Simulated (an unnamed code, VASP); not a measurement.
# Cross-check of BaZrO3 between VASP and the unnamed code

Aim: how closely do two programs agree when they are given the same cell, functional and k mesh? The structure shown is the end of the unnamed-code relaxation below.

Program: the unnamed code. Level of theory: plane waves, with VASP 6.6.1 beside it; HSE06. Results are calculated unless marked as measured.

### Step 1. Set-up

The structure is cubic, space group Pm-3m (No. 221). The conventional cell has a = 4.192 Å, b = 4.192 Å, c = 4.192 Å, α = 90.00°, β = 90.00°, γ = 90.00°. Nearest to Ba lie 12 O at 2.96 Å. Zr has 6 O at 2.10 Å nearest. Nearest to O lie 2 Zr at 2.10 Å and 4 Ba at 2.96 Å. Farther neighbours and most contacts between anions are not listed.

### Step 2. The unnamed code: relaxation, HSE06

The unnamed code runs on its default PAW (the set named soft_2) files.

This run makes the geometry at which the two programs are then compared.

input.yaml

```yaml
crystal:
  lattice:
    - [4.2271626372, 0.0, 0.0]
    - [0.0, 4.2271626372, 0.0]
    - [0.0, 0.0, 4.2271626372]
  atoms:
    - { symbol: Ba, position: [0.0, 0.0, 0.0] }
    - { symbol: Zr, position: [0.5, 0.5, 0.5] }
    - { symbol: O, position: [0.0, 0.5, 0.5] }
    - { symbol: O, position: [0.5, 0.0, 0.5] }
    - { symbol: O, position: [0.5, 0.5, 0.0] }
kpoints:
  mp_grid: { grid: [4, 4, 4] }
hamiltonian:
  xc: hse06
scf:
  occupations: { method: fixed }
output:
  forces: true
  stress: true
  eigenvalues: true
relax:
  adjacent_minimum: "off"
  f_tol: 0.001
  max_steps: 60
  cell: { stress_tol: 0.01 }
```

Launch:

```sh
dft run input.yaml --threads 4 --pin off --max-ram 14336MiB --backend cpu --events-out ev --progress --plain --runs-dir out
```

Numbers of over 12 decimals in the logs are rounded to 6 here.

The program printed:

```text
Engine: dft, aarch64-unknown-linux-gnu
Pseudopotentials: kind: paw
Pseudopotential: Ba, paw, valence charge 10, recommended cutoff 420 eV (normal), Ba.paw
Pseudopotential: Zr, paw, valence charge 12, recommended cutoff 420 eV (normal), Zr.paw
Pseudopotential: O, paw, valence charge 6, recommended cutoff 420 eV (normal), O.paw
Functional definition: HSE06
  parameter a = 0.25
  parameter omega = 0.11/bohr
  exchange = pbe_x - a*pbe_x_sr(omega) + a*exact_x_sr(omega)
  correlation = pbe_c
davidson cushion auto → on  (no smearing: the cushion is to keep the highest requested band from converging to the state above it; pin scf.eigensolver.cushion to override)
Crystal: 5 atoms, lattice volume = 75.535 Å³
Basis set: ecut = 420 eV, 1419 PW (Γ), exchange–correlation on 60×60×60 points (8 copies of the dense FFT grid, shifted against one another)
Bands: 25, of which v1, the nominal top of the filled ones, is band 20 counted from 1 (19 counted from 0)
Symmetry: 48 space group operations
Space group: Pm-3m (ITA 221), of the structure as read, at distance tolerance 4.2e-5 Å
k-points: 10 of 64
Non-local potential: Ba, projectors of the file, l = 0: 3, l = 1: 2, l = 2: 2, l = 3: 2
Non-local potential: Zr, projectors of the file, l = 0: 3, l = 1: 2, l = 2: 2, l = 3: 2
Non-local potential: O, projectors of the file, l = 0: 2, l = 1: 2, l = 2: 1
PAW form: soft (Blöchl's): semilocal exchange-correlation on the pseudo side does not see the compensation charge
PAW frozen core: Ba, regenerated for the run's functional, and the local potential with it (the file was generated under x = pbe(κ = 0.804, μ = 0.219515), c = pbe(β = 0.066725))
PAW frozen core: Zr, regenerated for the run's functional, and the local potential with it (the file was generated under x = pbe(κ = 0.804, μ = 0.219515), c = pbe(β = 0.066725))
PAW frozen core: O, regenerated for the run's functional, and the local potential with it (the file was generated under x = pbe(κ = 0.804, μ = 0.219515), c = pbe(β = 0.066725))
PAW one-centre angular grid: Ba, 194 points (default); XC on 64 Gauss nodes
PAW one-centre angular grid: Zr, 590 points (default); XC on 64 Gauss nodes
PAW one-centre angular grid: O, 110 points (default); XC on 96 Gauss nodes
Initial density: superposition of atomic densities (neutral atoms: chi_scale 0, normalization atom), corrected by the library's trained network
Initial wavefunctions: pseudopotential atomic-orbital guess
Functional: x = pbe(κ = 0.804, μ = 0.219515), c = pbe(β = 0.066725), warm-up for x = pbe(κ = 0.804, μ = 0.219515) + 0.25 (exact − pbe) at short range (hse, ω = 0.207870 Å⁻¹), c = pbe(β = 0.066725); HSE06 as pw.x's `hse` composes it (authors' and Libxc's form: `xc: wpbeh`)
SCF iter   1: F=—  HF=-11844.684126 eV  |F-HF|=—  |Δ(HF+E_count)|=         —  Δρ=9.84e-4  dr2=4.02e-4  ethr=1.77e-3  ⟨swp⟩=2.7  Hψ=1863  notcnv=0
preconditioner: auto → none  [insulator: Δε(μ)=3.177 eV  Ē_g=16.045 eV  n_scr=18 (ndim 8)  ℏωp=26.3 eV  f_vac=0.000]
SCF iter   2: F=-11844.685404 eV  HF=-11844.685355 eV  |F-HF|=4.94e-5  |Δ(HF+E_count)|=   1.23e-3  Δρ=4.38e-4  dr2=7.95e-5  ethr=1.00e-6  ⟨swp⟩=6.3  Hψ=1127  notcnv=0  defer=9
SCF 1 stopped early in 2 iterations: F = -11844.685404 eV  dr2 = 7.95e-5
  greatest PAW one-centre occupation: 0.995 electrons in one spin orbital (limit 2), on the Zr atom at site 1 (counted from 0), in its partial waves of l = 0
Initial density: handed on by an earlier stage of this run
Initial wavefunctions: those handed on with the density
Functional: x = pbe(κ = 0.804, μ = 0.219515) + 0.25 (exact − pbe) at short range (hse, ω = 0.207870 Å⁻¹), c = pbe(β = 0.066725); HSE06 as pw.x's `hse` composes it (authors' and Libxc's form: `xc: wpbeh`)
Exchange kernel: α = 0.2500, screened, ω = 0.2079 Å⁻¹, Wigner–Seitz truncation, v(0) = 1039.0810 eV·Å³, q-mesh 4×4×4, nearest image of the exchange supercell L = 16.91 Å, pair-density grid 24×24×24, without the augmentation charges, whose exchange is taken in its separable form by FFT convolution over the k-point mesh (sized by the pseudopotential files, 30×30×30 at the most), smooth part of the exact exchange by density-matrix convolution
Frozen-core exchange: fock
SCF iter   1: F=—  HF=-11851.483096 eV  |F-HF|=—  |Δ(HF+E_count)|=         —  Δρ=1.08e-2  dr2=1.47e-1  ethr=1.99e-6  ⟨swp⟩=8.3  Hψ=1488  notcnv=0
preconditioner: auto → none  [insulator: Δε(μ)=4.956 eV  Ē_g=14.283 eV  n_scr=18 (ndim 8)  ℏωp=23.4 eV  f_vac=0.000]
SCF iter   2: F=—  HF=-11851.445305 eV  |F-HF|=—  |Δ(HF+E_count)|=   3.78e-2  Δρ=9.26e-3  dr2=4.79e-2  ethr=1.99e-6  ⟨swp⟩=7.1  Hψ=1340  notcnv=0
SCF iter   3: F=—  HF=-11851.435303 eV  |F-HF|=—  |Δ(HF+E_count)|=   1.00e-2  Δρ=2.23e-3  dr2=4.94e-3  ethr=1.99e-6  ⟨swp⟩=5.3  Hψ=1023  notcnv=0
[...]
SCF iter   3: F=—  HF=-11851.476230 eV  |F-HF|=—  |Δ(HF+E_count)|=   1.88e-9  Δρ=7.21e-7  dr2=2.64e-10  ethr=1.00e-12  ⟨swp⟩=10.2  Hψ=1180  notcnv=0  reapply=2
SCF iter   4: F=-11851.476230 eV  HF=-11851.476230 eV  |F-HF|=0.00e0  |Δ(HF+E_count)|=  8.37e-11  Δρ=5.35e-8  dr2=1.49e-12  ethr=1.00e-12  ⟨swp⟩=3.0  Hψ=643  notcnv=0
SCF 20 converged in 4 iterations: F = -11851.476230 eV  dr2 = 1.49e-12
[...]
Exchange kernel: α = 0.2500, screened, ω = 0.2079 Å⁻¹, Wigner–Seitz truncation, v(0) = 1038.5311 eV·Å³, q-mesh 4×4×4, nearest image of the exchange supercell L = 16.77 Å, pair-density grid 24×24×24, without the augmentation charges, whose exchange is taken in its separable form by FFT convolution over the k-point mesh (sized by the pseudopotential files, 30×30×30 at the most), smooth part of the exact exchange by density-matrix convolution
Frozen-core exchange: fock
iter 1 solved again at ethr=1.00e-12 eV; its pass at ethr=1.00e-1 eV (dr2=2.39e-13 eV) is discarded
SCF iter   1: F=—  HF=-11851.476230 eV  |F-HF|=—  |Δ(HF+E_count)|=         —  Δρ=4.75e-8  dr2=3.68e-13  ethr=1.00e-12  ⟨swp⟩=19.7  Hψ=2263  notcnv=26  reapply=8
preconditioner: auto → none  [insulator: Δε(μ)=6.054 eV  Ē_g=15.445 eV  n_scr=18 (ndim 8)  ℏωp=23.7 eV  f_vac=0.000]
SCF iter   2: F=-11851.476230 eV  HF=-11851.476230 eV  |F-HF|=1.82e-12  |Δ(HF+E_count)|=  1.82e-12  Δρ=2.29e-8  dr2=1.10e-13  ethr=1.00e-12  ⟨swp⟩=7.2  Hψ=619  notcnv=0
SCF 22 converged in 2 iterations: F = -11851.476230 eV  dr2 = 1.10e-13
hybrid outer 1: dexx = +0.000e0 eV, tail = 2.02e-13 eV
Exchange kernel: α = 0.2500, screened, ω = 0.2079 Å⁻¹, Wigner–Seitz truncation, v(0) = 1038.5311 eV·Å³, q-mesh 4×4×4, nearest image of the exchange supercell L = 16.77 Å, pair-density grid 24×24×24, without the augmentation charges, whose exchange is taken in its separable form by FFT convolution over the k-point mesh (sized by the pseudopotential files, 30×30×30 at the most), smooth part of the exact exchange by density-matrix convolution
Frozen-core exchange: fock
SCF iter   1: F=—  HF=-11851.476230 eV  |F-HF|=—  |Δ(HF+E_count)|=         —  Δρ=2.32e-8  dr2=6.98e-14  ethr=1.00e-12  ⟨swp⟩=16.0  Hψ=1150  notcnv=0
preconditioner: auto → none  [insulator: Δε(μ)=4.715 eV  Ē_g=14.292 eV  n_scr=18 (ndim 8)  ℏωp=23.7 eV  f_vac=0.000]
SCF iter   2: F=-11851.476230 eV  HF=-11851.476230 eV  |F-HF|=0.00e0  |Δ(HF+E_count)|=  1.82e-12  Δρ=1.11e-8  dr2=1.44e-14  ethr=1.00e-12  ⟨swp⟩=2.0  Hψ=550  notcnv=0
SCF 23 converged in 2 iterations: F = -11851.476230 eV  dr2 = 1.44e-14
  Residual-converged pass: ⟨swp⟩=3.0  Hψ=590  notcnv=0  max |occ|·‖R‖ = 8.9e-9 eV (tolerance 1.0e-8 eV)  dr2=1.42e-14  dr2_onsite=6.55e-15  max |Δocc| = 0.0e0
hybrid outer 2: dexx = +0.000e0 eV, tail = 4.21e-14 eV, Δε = 1.33e-7 eV (no sum)
the search or the solves at the SCF's close seem to have found levels that the self-consistency loop had missed (the run counts 4). By its estimate they hold under 1e-12 electrons; where the run keeps them, the occupations were computed again with them
relax step   7: F+E_penalty+E_count = -11851.47622968 eV  Δ(F+E_penalty+E_count) = +1.819e-12 eV  max|allowed force component| = 3.187e-29 eV/Å  Δτ_max = 0.0000 Å  P = -0.002 GPa  Ω = 73.679 Å³  stress off target by 1.59e-3 GPa  SCF on the basis re-selected at this cell (its energy is not comparable with the rows above)  (4 SCF iters)
basis re-selected at this cell: Δ(F+E_penalty+E_count) = +1.819e-12 eV, ΔP = -0.001 GPa vs the last step (what re-selecting the basis moved, of the pressure what is left beyond the Pulay correction that the steps carried, after the strain that the cell walked since its last selection, with what the two solves' SCF thresholds leave and, on support functions, any second-order correction that the steps lacked; it is no  [...]
hybrid SCF converged: 2 outer / 4 inner (+0 warm-up), last move |dexx| = 0.00e0 eV, tail = 4.21e-14 eV
Stability not checked: this state was not tested for a lower state beside it, because the functional holds exact exchange (a hybrid, or Hartree-Fock), whose exchange loop this test does not read (fock_operator; see scf.lower_state_search)
Free energy (F): -11851.476230 eV
Frozen-core exchange: fock
Harris-Foulkes:  -11851.476230 eV  (|F-HF|=0.00e0)
Internal energy: -11851.476230 eV  (E = F + TS)
E sigma→0 (E₀):  -11851.476230 eV
Fermi energy:    8.794806 eV
--- Per-component energies (eV) ---
  E_band       = -164.048390
  E_kinetic    = 1035.934284
  E_local      = -1936.422822  (includes V_loc(G=0)·N_el)
  E_nonlocal   = 270.681703
  E_hartree    = 687.454244
  E_xc         = -446.451375
  E_vxc        = -490.863917  (∫ρ·V_xc dr)
  E_exx        = -109.273578  (= α·E_x^exact, valence–valence)
  E_paw        = -8659.599203  (= ΣΔE_a)
  E_vpaw       = -199.746273  (= ΣTr[D̂ρ^β])
  E_aug_tail   = 0.007304  (compensation charges beyond the density's cutoff)
  E_ewald      = -2693.184480
  E_core_change = -0.622306  (= ΣΔE_core)
  E_smearing   = -0.000000  (= −TS)
  E_closure    = -0.000000  (closes the sum)
  Σ components = -11851.476230   (vs F -11851.476230, Δ=0.00e0)
--- Forces (eV/Å), atoms counted from 1 ---
  atom   1  Ba    -0.00000000     0.00000000     0.00000000
  atom   2  Zr     0.00000000    -0.00000000     0.00000000
  atom   3  O      0.00000000    -0.00000000     0.00000000
  atom   4  O      0.00000000    -0.00000000     0.00000000
  atom   5  O     -0.00000000     0.00000000     0.00000000
  max |Σ_I F_I| component: 6.78e-29 eV/Å
--- Stress (GPa, compression-positive) ---
       -0.001590       0.000000       0.000000
        0.000000      -0.001590      -0.000000
        0.000000      -0.000000      -0.001590
  P = ⅓ Tr σ = -0.0016 GPa (-0.016 kbar)
--- Band table (eV; the first three rows and the last of 10) ---
  k-point 0: bands = [... 16 lower, 7.7128, 8.5249, 8.5249, 8.5249, 13.5056, 13.5056, 13.5056, 15.0148, ... 1 higher]
  k-point 1: bands = [... 16 lower, 7.3735, 7.4556, 8.3544, 8.3544, 13.6954, 14.7576, 14.7576, 15.8951, ... 1 higher]
  k-point 2: bands = [... 16 lower, 6.9832, 7.0761, 8.2491, 8.2491, 13.9215, 16.2006, 16.2006, 16.8898, ... 1 higher]
  k-point 9: bands = [... 16 lower, 6.1480, 8.7948, 8.7948, 8.7948, 16.4007, 16.4007, 16.4007, 17.6392, ... 1 higher]
--- Relaxed structure (5 steps of the walk, 5 accepted, 2 SCFs on fresh bases) ---
  F+E_penalty+E_count = -11851.47622968 eV   max|allowed force component| = 3.187e-29 eV/Å   (the final SCF, on the basis selected at the relaxed cell)
  cell:  # Å, volume = 73.6793 Å³
    - [4.192262, 0, 0]
    - [0, 4.192262, 0]
    - [0, 0, 4.192262]
  atoms:
    - { symbol: Ba, position: [0, 0, 0] }
    - { symbol: Zr, position: [0.500000, 0.500000, 0.500000] }
    - { symbol: O, position: [0, 0.500000, 0.500000] }
    - { symbol: O, position: [0.500000, 0, 0.500000] }
    - { symbol: O, position: [0.500000, 0.500000, 0] }
```

Run time: 87 s. Hardware: 4 threads of Arm Neoverse V1, shared host; peak memory 1.3 GiB.

[end of part 1 of 2]

[Lines on the potential files, build, host, timing and source positions are cut from VASP's logs without a mark.]

[Logs are printed without paths, hosts, clocks, repeated set-up lines and the standing remarks that a program may print on its own settings, such as how far it seeks lower states.]

[Hosts, paths, dates, database ids (printed as entryN), source tags and the programs' standing remarks are cut or masked in the printed files.]

[VASP runs that did not converge can be left out without a line of their own.]
